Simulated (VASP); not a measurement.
# TaTi3 (Fm-3m) in VASP: settings compared

The runs below take TaTi3 through single point, with BLYP, PBEsol, LDA.

All numbers are computed with VASP 6.6.1; they aren't measurements. Logs are shortened: lines on timing, memory, paths and dates and some standing lists are left out, and cuts for length are marked.

**1. The cell of the first run**

Symmetry: Fm-3m, No. 225, cubic system. The conventional cell has a = 6.533 Å, b = 6.533 Å, c = 6.533 Å, α = 90.00°, β = 90.00°, γ = 90.00°. Within 3.7 Å of Ti (site symmetry -43m) lie 10 Ti at 2.83 to 3.27 Å and 4 Ta at 2.83 Å. Within 3.7 Å of Ti (site symmetry m-3m) lie 8 Ti at 2.83 Å and 6 Ta at 3.27 Å. Within 3.7 Å of Ta (site symmetry m-3m) lie 14 Ti at 2.83 to 3.27 Å.

**2. Single point, BLYP**

Contents of INCAR:

```
SYSTEM = TaTi3
PREC = Accurate ; ENCUT = 520
EDIFF = 1E-6 ; ISMEAR = -1
SIGMA = 0.02 ; LREAL = .False.
LASPH = .True. ; NELM = 100
ALGO = Normal ; ISIF = 2
LWAVE = .False. ; LCHARG = .False.
GGA = B5 ; ALDAX = 1.0
AGGAX = 1.0 ; AGGAC = 1.0
ALDAC = 0.0 ; NBANDS = 32
ISYM = 0
```

Contents of KPOINTS:

```
Automatic mesh
0
Gamma
  6 6 6
  0.5 0.5 0.5
```

Contents of POSCAR:

```
TaTi3
1.0
    0.0000000000      3.2665300000      3.2665300000
    3.2665300000      0.0000000000      3.2665300000
    3.2665300000      3.2665300000      0.0000000000
Ti Ta
3 1
Direct
    0.2500000000      0.2500000000      0.2500000000
    0.7500000000      0.7500000000      0.7500000000
    0.5000000000      0.5000000000      0.5000000000
    0.0000000000      0.0000000000      0.0000000000
```

Potentials or basis: VASP PAW PBE potentials, release 64 (Ti_sv, Ta_pv).

Command:

```sh
> cat potpaw_PBE.64/Ti_sv/POTCAR potpaw_PBE.64/Ta_pv/POTCAR > POTCAR
> mpirun -np 1 vasp_std > vasp.out
```

OUTCAR:

```text
SYSTEM = TaTi3
   PREC = Accurate
   ENCUT = 520
   EDIFF = 1E-6
   ISMEAR = -1
   LREAL = .False.
   LASPH = .True.
   NELM = 100
   ISIF = 2
   GGA = B5
   ISYM = 0

 ion  position               nearest neighbor table
   1  0.250  0.250  0.250-   3 2.83   4 2.83   4 2.83   4 2.83   4 2.83   3 2.83   3 2.83   3 2.83

   2  0.750  0.750  0.750-   3 2.83   4 2.83   3 2.83   3 2.83   3 2.83   4 2.83   4 2.83   4 2.83

   3  0.500  0.500  0.500-   1 2.83   2 2.83   1 2.83   1 2.83   1 2.83   2 2.83   2 2.83   2 2.83

   4  0.000  0.000  0.000-   1 2.83   2 2.83   2 2.83   2 2.83   2 2.83   1 2.83   1 2.83   1 2.83

IMPORTANT INFORMATION: All symmetrisations will be switched off!
NOSYMM: (Re-)initialisation of all symmetry stuff for point group C_1.

----------------------------------------------------------------------------------------

                                     Primitive cell

  volume of cell :      69.7092

  direct lattice vectors                    reciprocal lattice vectors
     0.000000000  3.266530000  3.266530000    -0.153067628  0.153067628  0.153067628
     3.266530000  0.000000000  3.266530000     0.153067628 -0.153067628  0.153067628
     3.266530000  3.266530000  0.000000000     0.153067628  0.153067628 -0.153067628

  length of vectors
     4.619571028  4.619571028  4.619571028     0.265120909  0.265120909  0.265120909

  position of ions in fractional coordinates (direct lattice)
     0.250000000  0.250000000  0.250000000
     0.750000000  0.750000000  0.750000000
     0.500000000  0.500000000  0.500000000
     0.000000000  0.000000000  0.000000000

  ion indices of the primitive-cell ions
   primitive index   ion index
                 1           1
                 2           2
                 3           3
                 4           4

----------------------------------------------------------------------------------------

 KPOINTS: Automatic mesh

Automatic generation of k-mesh.
 Grid dimensions read from file:
 generate k-points for:    6    6    6

 Generating k-lattice:

  Cartesian coordinates                     Fractional coordinates (reciprocal lattice)
    -0.025511271  0.025511271  0.025511271     0.166666667  0.000000000  0.000000000
     0.025511271 -0.025511271  0.025511271     0.000000000  0.166666667  0.000000000
     0.025511271  0.025511271 -0.025511271     0.000000000  0.000000000  0.166666667

  Length of vectors
     0.044186818  0.044186818  0.044186818

  Shift w.r.t. Gamma in fractional coordinates (k-lattice)
     0.500000000  0.500000000  0.500000000

 Subroutine IBZKPT returns following result:
 ===========================================

 Found    432 irreducible k-points:

 Following reciprocal coordinates:
            Coordinates               Weight
  0.083333  0.083333  0.083333      2.000000
  0.083333  0.000000  0.000000      2.000000
  0.000000  0.000000 -0.083333      2.000000
  0.000000  0.083333  0.000000      2.000000
  0.250000  0.083333  0.083333      2.000000
  0.083333  0.250000  0.083333      2.000000
[... 16 lines left out ...]
  0.000000  0.333333 -0.083333      2.000000
  0.333333  0.000000 -0.083333      2.000000
 [... further k-points ...]
   k-points           NKPTS =    432   k-points in BZ     NKDIM =    432   number of bands    NBANDS=     32
   number of dos      NEDOS =    301   number of ions     NIONS =      4
   total plane-waves  NPLWV =  46656
   dimension x,y,z NGX =    36 NGY =   36 NGZ =   36
   dimension x,y,z NGXF=    72 NGYF=   72 NGZF=   72
   ions per type =               3   1
   NGX,Y,Z   is equivalent  to a cutoff of  12.96, 12.96, 12.96 a.u.
   NGXF,Y,Z  is equivalent  to a cutoff of  25.91, 25.91, 25.91 a.u.
 SYSTEM =  TaTi3
   PREC   = accura    normal or accurate (medium, high low for compatibility)
   ISTART =      0    job   : 0-new  1-cont  2-samecut
   ICHARG =      2    charge: 1-file 2-atom 10-const
   ISPIN  =      1    spin polarized calculation?
   LNONCOLLINEAR =      F non collinear calculations
   LSORBIT =      F    spin-orbit coupling
   LASPH  =      T    aspherical Exc in radial PAW
   ENCUT  =  520.0 eV  38.22 Ry    6.18 a.u.   8.59  8.59  8.59*2*pi/ulx,y,z
   NELM   =    100;   NELMIN=  2; NELMDL= -5     # of ELM steps
   EDIFF  = 0.1E-05   stopping-criterion for ELM
   LREAL  =      F    real-space projection
   EDIFFG = 0.1E-04   stopping-criterion for IOM
   NSW    =      0    number of steps for IOM
   IBRION =     -1    ionic relax: 0-MD 1-quasi-New 2-CG
   NFREE  =      0    steps in history (QN), initial steepest desc. (CG)
   ISIF   =      2    stress and relaxation
   ISYM   =      0    0-nonsym 1-usesym 2-fastsym
   POTIM  = 0.5000    time-step for ionic-motion
   TEBEG  =    0.0;   TEEND  =   0.0 temperature during run
   PSTRESS=    0.0 pullay stress
   NELECT =      47.0000    total number of electrons
   NUPDOWN=      -1.0000    fix difference up-down
   EMIN   =  10.00;   EMAX   =-10.00  energy-range for DOS
   EFERMI =   0.00;   METHOD = LEGACY
   ISMEAR =    -1;   SIGMA  =   0.02  broadening in eV -4-tet -1-fermi 0-gaus
   EFERMI_NEDOS =   21; number of points for ismear=-14 and -15
   IALGO  =     38    algorithm
   IMIX   =      4    mixing-type and parameters
     AMIX     =   0.40;   BMIX     =  1.00
     AMIX_MAG =   1.60;   BMIX_MAG =  1.00
  volume/ion in A,a.u.               =      17.43       117.61
  Fermi-wavevector in a.u.,A,eV,Ry     =   1.435525  2.712749 28.037967  2.060732
  Thomas-Fermi vector in A             =   2.554814
   LORBIT       =      0    0 simple, 1 ext, 2 COOP (PROOUT), +10 PAW based schemes
   GGA     = B5    functional components
   LHFCALC =     F    Hartree Fock is set to
   AEXX    =    0.0000 exact exchange contribution
   IVDW    =     0    specifies the selected vdW correction
   LEPSILON=     F    determine dielectric tensor
   LRPA    =     F    only Hartree local field effects (RPA)
 non-spin polarized calculation
  energy-cutoff  :      520.00
  volume of cell :       69.71
 maximum number of plane-waves:      1891
   NGX = 17   NGY = 17   NGZ = 17

 number of electron      46.9999990 magnetization

 Free energy of the ion-electron system (eV)
  ---------------------------------------------------
  ext. energy  EPLUGINS =         0.00000000
  ---------------------------------------------------
  free energy    TOTEN  =       -30.28370751 eV

  energy without entropy =      -30.27243556  energy(sigma->0) =      -30.27807154

 E-fermi :   7.9955     XC(G=0): -11.2573

 val. band max:        7.9893402984   @ k =   0.1667   0.0000  -0.4167
 cond. band min:       8.0061014472   @ k =   0.2500   0.0833  -0.2500
 fundamental gap:      0.0167611488
 Fermi energy:         7.9954615920

 k-point     1 :       0.0833    0.0833    0.0833
  band No.  band energies     occupation
      1     -48.3707      2.00000
      2     -48.0990      2.00000
      3     -48.0941      2.00000
      4     -25.5926      2.00000
      5     -25.5926      2.00000
      6     -25.5921      2.00000
[... 24 lines left out ...]
     31      11.0859      0.00000
     32      11.8974      0.00000

 k-point     2 :       0.0833    0.0000    0.0000
  band No.  band energies     occupation
      1     -48.3707      2.00000
      2     -48.0990      2.00000
      3     -48.0941      2.00000
      4     -25.5926      2.00000
      5     -25.5926      2.00000
      6     -25.5921      2.00000
[... 24 lines left out ...]
     31      11.0859      0.00000
     32      11.8974      0.00000

 k-point     3 :       0.0000    0.0000   -0.0833
  band No.  band energies     occupation
      1     -48.3707      2.00000
      2     -48.0990      2.00000
      3     -48.0941      2.00000
      4     -25.5926      2.00000
      5     -25.5926      2.00000
      6     -25.5921      2.00000
[... 24 lines left out ...]
     31      11.0859      0.00000
     32      11.8974      0.00000

 k-point     4 :       0.0000    0.0833    0.0000
  band No.  band energies     occupation
      1     -48.3707      2.00000
      2     -48.0990      2.00000
      3     -48.0941      2.00000
      4     -25.5926      2.00000
      5     -25.5926      2.00000
      6     -25.5921      2.00000
[... 24 lines left out ...]
     31      11.0859      0.00000
     32      11.8974      0.00000

 k-point     5 :       0.2500    0.0833    0.0833
  band No.  band energies     occupation
      1     -48.3650      2.00000
      2     -48.1023      2.00000
      3     -48.0967      2.00000
      4     -25.6072      2.00000
      5     -25.5973      2.00000
      6     -25.5939      2.00000
[... 584 lines left out ...]
     31      10.7848      0.00000
     32      10.8135      0.00000

 k-point    22 :       0.0833   -0.3333    0.0000
  band No.  band energies     occupation
      1     -48.3559      2.00000
      2     -48.1073      2.00000
      3     -48.1014      2.00000
      4     -25.6157      2.00000
      5     -25.6105      2.00000
      6     -25.5957      2.00000
[... 24 lines left out ...]
     31      10.7848      0.00000
     32      10.8135      0.00000

 k-point    23 :       0.0000    0.3333   -0.0833
  band No.  band energies     occupation
      1     -48.3559      2.00000
      2     -48.1073      2.00000
      3     -48.1014      2.00000
      4     -25.6157      2.00000
      5     -25.6105      2.00000
      6     -25.5957      2.00000
[... 24 lines left out ...]
     31      10.7848      0.00000
     32      10.8135      0.00000

 k-point    24 :       0.3333    0.0000   -0.0833
  band No.  band energies     occupation
      1     -48.3559      2.00000
      2     -48.1073      2.00000
      3     -48.1014      2.00000
      4     -25.6157      2.00000
      5     -25.6105      2.00000
      6     -25.5957      2.00000
[... 24 lines left out ...]
     31      10.7848      0.00000
     32      10.8135      0.00000

 [... further k-points ...]
[... 5 lines left out ...]
  --------------------------------------------------------------------------------------
  -------------------------------------------------------------------------------------
  Total        1.2560413      1.2560327      1.2560454      0.0000294      0.0000268      0.0000249
  in kB       28.8685216     28.8683251     28.8686157      0.0006758      0.0006160      0.0005715
  external PRESSURE =      28.8684875 kB  Pullay stress =       0.0000000 kB

 VOLUME and BASIS-vectors are now :
 -----------------------------------------------------------------------------
  energy-cutoff  :      520.00
  volume of cell :       69.71
      direct lattice vectors                 reciprocal lattice vectors
     0.000000000  3.266530000  3.266530000    -0.153067628  0.153067628  0.153067628
     3.266530000  0.000000000  3.266530000     0.153067628 -0.153067628  0.153067628
     3.266530000  3.266530000  0.000000000     0.153067628  0.153067628 -0.153067628

 POSITION                                       TOTAL-FORCE (eV/Angst)
 -----------------------------------------------------------------------------------
      1.63326      1.63326      1.63326         0.000001      0.000002      0.000000
      4.89980      4.89980      4.89980        -0.000003     -0.000001      0.000002
      3.26653      3.26653      3.26653         0.000001     -0.000001      0.000000
      0.00000      0.00000      0.00000         0.000001     -0.000000     -0.000003
 -----------------------------------------------------------------------------------
    total drift:                               -0.000001     -0.000003     -0.000000

  FREE ENERGIE OF THE ION-ELECTRON SYSTEM (eV)
  ---------------------------------------------------
  free  energy   TOTEN  =       -30.2837075127 eV

  energy  without entropy=      -30.2724355583  energy(sigma->0) =      -30.27807154
```

Run time: 20 min. Hardware: 1 thread of AMD EPYC 9R14 (Zen 4), shared host; peak memory 0.81 GiB.

Results:

- Free energy: -30.2837 eV
- Pressure: 2.9 GPa
- Band gap on the k mesh: zero (an odd number of electrons rules out a gap without spin polarisation)

Caveat: the PAW data sets were made with another functional, which shifts forces and pressure a little; spin-orbit coupling is left out, which moves the levels of the heavy elements.

**3. Single point, PBEsol**

Contents of INCAR:

```
SYSTEM = TaTi3
PREC = Accurate
ENCUT = 520
EDIFF = 1E-6
ISMEAR = -1
SIGMA = 0.02
LREAL = .FALSE.
LASPH = .TRUE.
NELM = 100
ALGO = Normal
ISIF = 2
LWAVE = .FALSE.
LCHARG = .FALSE.
GGA = PS
NBANDS = 32
ISYM = 0
```

KPOINTS is that of step 2.

POSCAR is that of step 2.

Potentials or basis: VASP PAW PBE potentials, release 64 (Ti_sv, Ta_pv).

Command:

```sh
> cat potpaw_PBE.64/Ti_sv/POTCAR potpaw_PBE.64/Ta_pv/POTCAR > POTCAR
> mpirun -np 1 vasp_std > vasp.out
```

It took 21 min on 1 thread of AMD EPYC 9R14 (Zen 4), shared host; peak memory 0.81 GiB.

Results (log left out):

```
Free energy            : -37.1659 eV
Pressure               : -5.5 GPa
Band gap on the k mesh : zero (an odd number of electrons rules out a gap without spin polarisation)
```

Levels at points of the mesh, in eV from the Fermi level:
```
           k point  band 22  band 23  band 24  band 25  band 26  band 27
(0.08, 0.08, 0.08)    -0.55    -0.49    -0.49     0.89     0.89     1.01
```

Caveat: the cell stands under tension; the PAW data sets were made with another functional, which shifts forces and pressure a little; spin-orbit coupling is left out, which moves the levels of the heavy elements.

**4. Single point, LDA**

Contents of INCAR:

```
ALGO = Normal
EDIFF = 1E-6
ENCUT = 520
ISIF = 2
ISMEAR = -1
ISYM = 0
LASPH = True
LCHARG = False
LREAL = False
LWAVE = False
NBANDS = 32
NELM = 80
PREC = Accurate
SIGMA = 0.02
```

KPOINTS is that of step 3.

POSCAR is that of step 3.

Potentials or basis: VASP PAW LDA potentials, release 64 (Ti_sv, Ta_pv).

Command:

```sh
> cat potpaw_LDA.64/Ti_sv/POTCAR potpaw_LDA.64/Ta_pv/POTCAR > POTCAR
> mpirun -np 1 vasp_std > vasp.out
```

Run time: 21 min. Hardware: 1 thread of AMD EPYC 9R14 (Zen 4), shared host; peak memory 0.78 GiB.

The run converged. Its results:

* Free energy: -38.0243 eV
* Pressure: -9.9 GPa
* Band gap on the k mesh: zero (an odd number of electrons rules out a gap without spin polarisation)

Levels at points of the mesh, in eV from the Fermi level:
```tsv
k point	band 20	band 21	band 22	band 23	band 24	band 25	band 26	band 27
(0.08, 0.08, 0.08)	-1.09	-1.09	-0.54	-0.48	-0.48	0.85	0.85	0.97
```

Caveat: the cell stands under tension; spin-orbit coupling is left out, which moves the levels of the heavy elements.

**5. Summary**

```tsv
level	potentials or basis	gap on the mesh (eV)	pressure (GPa)
BLYP	VASP PAW PBE potentials, release 64 (Ti_sv, Ta_pv)	none	2.9
PBEsol	VASP PAW PBE potentials, release 64 (Ti_sv, Ta_pv)	none	-5.5
LDA	VASP PAW LDA potentials, release 64 (Ti_sv, Ta_pv)	none	-9.9
```

Alike in all rows: task single point; no spin polarisation; cell as given; k mesh 6 × 6 × 6, shifted; cutoff (eV) 520; smearing fermi-dirac 0.02 eV.

Caveats: spin-orbit coupling is left out, which moves the levels of the heavy elements; the PAW data sets were made with another functional, which shifts forces and pressure a little (at least some runs); the cell stands under tension (at least some runs).

Total energies depend on the potentials used, so only differences within one code and one set of settings carry meaning.
